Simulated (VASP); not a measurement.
# Mo2As3 in VASP: reference runs

Aim: a first look at Mo2As3 with PBE, on the cell as given.

Everything below comes from runs of VASP 6.6.1. Logs are shortened: lines on timing, memory, paths and dates and some standing lists are left out, and cuts for length are marked.

### 1 The cell of the first run

The cell holds a slab with vacuum, 10 atoms: a = 3.325 Å, b = 4.830 Å, c = 24.486 Å, α = 90.00°, β = 90.00°, γ = 110.13°.

### 2 Single point, PBE (the (0 0 1) slab of MoAs2, cut from the database cell, not relaxed)

INCAR

```
SYSTEM = Mo2As3
  PREC = Accurate
  ENCUT = 520
  EDIFF = 1E-7
  ISMEAR = -1
  SIGMA = 0.05
  LREAL = .False.
  LASPH = .True.
  NELM = 100
  ALGO = Normal
  ISIF = 2
  LWAVE = .False.
  LCHARG = .False.
  LDIPOL = .True.
  IDIPOL = 3
  DIPOL = 0.5 0.5 0.500
  GGA = PE
  NBANDS = 54
```

KPOINTS

```
regular mesh
0
Gamma
  9 9 1
  0 0 0
```

POSCAR

```
Mo2As3
1.0
    3.3245927134      0.0000000000      0.0000000000
   -1.6622963567      4.5349751342      0.0000000000
    0.0000000000      0.0000000000     24.4861036941
Mo As
4 6
Direct
    0.7787213558      0.5574427116      0.3062961790
    0.6401636129      0.2803272257      0.4179008301
    0.1976063245      0.3952126490      0.5820991699
    0.0590485816      0.1180971631      0.6937038210
    0.0682874880      0.1365749759      0.3330947835
    0.3505974807      0.7011949615      0.3911022256
    0.0512999737      0.1025999475      0.4912643264
    0.7864699636      0.5729399273      0.5087356736
    0.4871724567      0.9743449133      0.6088977744
    0.7694824494      0.5389648988      0.6669052165
```

Potentials or basis: VASP PAW PBE potentials, release 64 (Mo_sv, As).

Started as:

```sh
$ cat potpaw_PBE.64/Mo_sv/POTCAR potpaw_PBE.64/As/POTCAR > POTCAR
$ mpirun -np 1 vasp_std > vasp.out
```

OUTCAR:

```text
SYSTEM = Mo2As3
   PREC = Accurate
   ENCUT = 520
   EDIFF = 1E-7
   ISMEAR = -1
   LREAL = .False.
   LASPH = .True.
   NELM = 100
   ISIF = 2
   GGA = PE

 ion  position               nearest neighbor table
   1  0.779  0.557  0.306-   5 2.61   5 2.61   5 2.71   6 2.74   6 2.74   2 3.01
   2  0.640  0.280  0.418-   7 2.58   7 2.58   8 2.59   6 2.61   6 2.61   6 2.71   5 2.74   5 2.74
                             1 3.01
   3  0.198  0.395  0.582-   8 2.58   8 2.58   7 2.59   9 2.61   9 2.61   9 2.71  10 2.74  10 2.74
                             4 3.01
   4  0.059  0.118  0.694-  10 2.61  10 2.61  10 2.71   9 2.74   9 2.74   3 3.01
   5  0.068  0.137  0.333-   1 2.61   1 2.61   1 2.71   2 2.74   2 2.74
   6  0.351  0.701  0.391-   2 2.61   2 2.61   2 2.71   1 2.74   1 2.74
   7  0.051  0.103  0.491-   8 2.44   2 2.58   2 2.58   3 2.59   8 2.74   8 2.74
   8  0.786  0.573  0.509-   7 2.44   3 2.58   3 2.58   2 2.59   7 2.74   7 2.74
   9  0.487  0.974  0.609-   3 2.61   3 2.61   3 2.71   4 2.74   4 2.74
  10  0.769  0.539  0.667-   4 2.61   4 2.61   4 2.71   3 2.74   3 2.74

  LATTYP: Found a base centered orthorhombic cell.
 ALAT       =     3.3245927134
 B/A-ratio  =     2.7281387677
 C/A-ratio  =     7.3651438853

  Lattice vectors:

 A1 = (   1.6622963567,  -4.5349751342,   0.0000000000)
 A2 = (   1.6622963567,   4.5349751342,   0.0000000000)
 A3 = (   0.0000000000,   0.0000000000,  24.4861036941)

Analysis of symmetry for initial positions (statically):
=====================================================================
 Subroutine PRICEL returns:
 Original cell was already a primitive cell.

 Routine SETGRP: Setting up the symmetry group for a
 base centered orthorhombic supercell.

 Subroutine GETGRP returns: Found  4 space group operations
 (whereof  2 operations were pure point group operations)
 out of a pool of  8 trial point group operations.

The static configuration has the point symmetry C_1h.
 The point group associated with its full space group is C_2h.

Analysis of symmetry for dynamics (positions and initial velocities):
=====================================================================
 Subroutine PRICEL returns:
 Original cell was already a primitive cell.

 Routine SETGRP: Setting up the symmetry group for a
 base centered orthorhombic supercell.

 Subroutine GETGRP returns: Found  4 space group operations
 (whereof  2 operations were pure point group operations)
 out of a pool of  8 trial point group operations.

The dynamic configuration has the point symmetry C_1h.
 The point group associated with its full space group is C_2h.

 Subroutine INISYM returns: Found  4 space group operations
 (whereof  2 operations are pure point group operations),
[... 130 lines left out ...]
     AMIX     =   0.40;   BMIX     =  1.00
     AMIX_MAG =   1.60;   BMIX_MAG =  1.00
  volume/ion in A,a.u.               =      36.92       249.13
  Fermi-wavevector in a.u.,A,eV,Ry     =   1.007310  1.903541 13.805480  1.014674
  Thomas-Fermi vector in A             =   2.140107
   LORBIT       =      0    0 simple, 1 ext, 2 COOP (PROOUT), +10 PAW based schemes
   GGA     = PE    functional components
   LHFCALC =     F    Hartree Fock is set to
   AEXX    =    0.0000 exact exchange contribution
   IVDW    =     0    specifies the selected vdW correction
   LEPSILON=     F    determine dielectric tensor
   LRPA    =     F    only Hartree local field effects (RPA)
 non-spin polarized calculation
  energy-cutoff  :      520.00
  volume of cell :      369.18
 maximum number of plane-waves:      9976
 NGX is ok and might be reduce to    28
   NGX = 13   NGY = 17   NGZ = 91

 number of electron      86.0000002 magnetization

 dipolmoment           0.000000      0.000000     -0.000001 electrons x Angstroem

 Free energy of the ion-electron system (eV)
  ---------------------------------------------------
  ext. energy  EPLUGINS =         0.00000000
  ---------------------------------------------------
  free energy    TOTEN  =       -69.31643094 eV

  energy without entropy =      -69.21228835  energy(sigma->0) =      -69.26435965

 E-fermi :   2.2252     XC(G=0):  -6.2391

 val. band max:        2.2235318784   @ k =   0.3333   0.2222   0.0000
 cond. band min:       2.2385572844   @ k =  -0.2222   0.1111   0.0000
 fundamental gap:      0.0150254060
 Fermi energy:         2.2252132294

 k-point     1 :       0.0000    0.0000    0.0000
  band No.  band energies     occupation
      1     -58.8900      2.00000
      2     -58.8896      2.00000
      3     -58.6146      2.00000
      4     -58.6146      2.00000
      5     -33.0876      2.00000
      6     -33.0758      2.00000
[... 1357 lines left out ...]
     53       4.4361      0.00000
     54       4.6697      0.00000

 [... further k-points ...]

------------------------ aborting loop because EDIFF is reached ----------------------------------------

 vacuum level on the upper side and lower side of the slab       (xc-potential included)        -0.119        -0.119

  FORCE on cell =-STRESS in cart. coord.  units (eV):
  Direction    XX          YY          ZZ          XY          YZ          ZX
  --------------------------------------------------------------------------------------
  -------------------------------------------------------------------------------------
  Total       -5.6347998     -2.8772582     -4.7671087      0.0000000     -1.2789675      0.0000000
  in kB      -24.4543446    -12.4869499    -20.6886711      0.0000000     -5.5505630      0.0000000
  external PRESSURE =     -19.2099885 kB  Pullay stress =       0.0000000 kB

 VOLUME and BASIS-vectors are now :
 -----------------------------------------------------------------------------
  energy-cutoff  :      520.00
  volume of cell :      369.18
      direct lattice vectors                 reciprocal lattice vectors
     3.324592713  0.000000000  0.000000000     0.300788724  0.110254188  0.000000000
    -1.662296357  4.534975134  0.000000000     0.000000000  0.220508376  0.000000000
     0.000000000  0.000000000 24.486103694     0.000000000  0.000000000  0.040839491

 POSITION                                       TOTAL-FORCE (eV/Angst)
 -----------------------------------------------------------------------------------
      1.66230      2.52799      7.50000        -0.000000      0.004524      2.041485
      1.66230      1.27128     10.23276        -0.000000     -0.285250     -0.363354
      0.00000      1.79228     14.25334         0.000000      0.285250      0.363354
      0.00000      0.53557     16.98610         0.000000     -0.004524     -2.041485
      0.00000      0.61936      8.15619         0.000000      0.239960     -1.081820
     -0.00000      3.17990      9.57657         0.000000      0.073225     -0.800485
     -0.00000      0.46529     12.02915         0.000000      0.074979     -0.124331
      1.66230      2.59827     12.45695        -0.000000     -0.074979      0.124331
      0.00000      4.41863     14.90953        -0.000000     -0.073225      0.800485
      1.66230      2.44419     16.32991         0.000000     -0.239960      1.081820
 -----------------------------------------------------------------------------------
    total drift:                               -0.000010      0.000019     -0.000059

  FREE ENERGIE OF THE ION-ELECTRON SYSTEM (eV)
  ---------------------------------------------------
  free  energy   TOTEN  =       -69.3164309417 eV

  energy  without entropy=      -69.2122883531  energy(sigma->0) =      -69.26435965

 vacuum level on the upper side and lower side of the slab         5.771         5.771
```

OSZICAR:

```text
N       E                     dE             d eps       ncg     rms          rms(c)
DAV:   1     0.690604138184E+03    0.69060E+03   -0.46748E+04  3444   0.137E+03
DAV:   2    -0.294773428797E+02   -0.72008E+03   -0.70266E+03  3270   0.339E+02
DAV:   3    -0.715996349205E+02   -0.42122E+02   -0.40699E+02  3378   0.684E+01
[... 19 lines left out ...]
DAV:  23    -0.693164237413E+02   -0.13730E-04   -0.61191E-07  2476   0.160E-03    0.551E-04
DAV:  24    -0.693164292687E+02   -0.55273E-05   -0.29751E-07  2206   0.827E-04    0.264E-04
DAV:  25    -0.693164305485E+02   -0.12798E-05   -0.70188E-08  2052   0.421E-04    0.188E-04
DAV:  26    -0.693164308912E+02   -0.34277E-06   -0.20823E-08  1926   0.240E-04    0.707E-05
DAV:  27    -0.693164309417E+02   -0.50441E-07   -0.46819E-09  1902   0.130E-04
   1 F= -.69316431E+02 E0= -.69264360E+02  d E =-.104143E+00
```

Wall time 12 min (1 thread of Intel Xeon 6975P-C (Granite Rapids), shared host); peak memory 0.7 GiB.

Results:

```
Free energy            : -69.3164 eV
Largest force          : 2.041 eV/Å
Band gap on the k mesh : none (metal or under the smearing width)
```

Forces on the atoms (eV/Å):
```
Mo   0.000  0.005  2.041
Mo   0.000 -0.285 -0.363
Mo   0.000  0.285  0.363
Mo   0.000 -0.005 -2.041
As   0.000  0.240 -1.082
As   0.000  0.073 -0.800
As   0.000  0.075 -0.124
As   0.000 -0.075  0.124
As   0.000 -0.073  0.800
As   0.000 -0.240  1.082
```
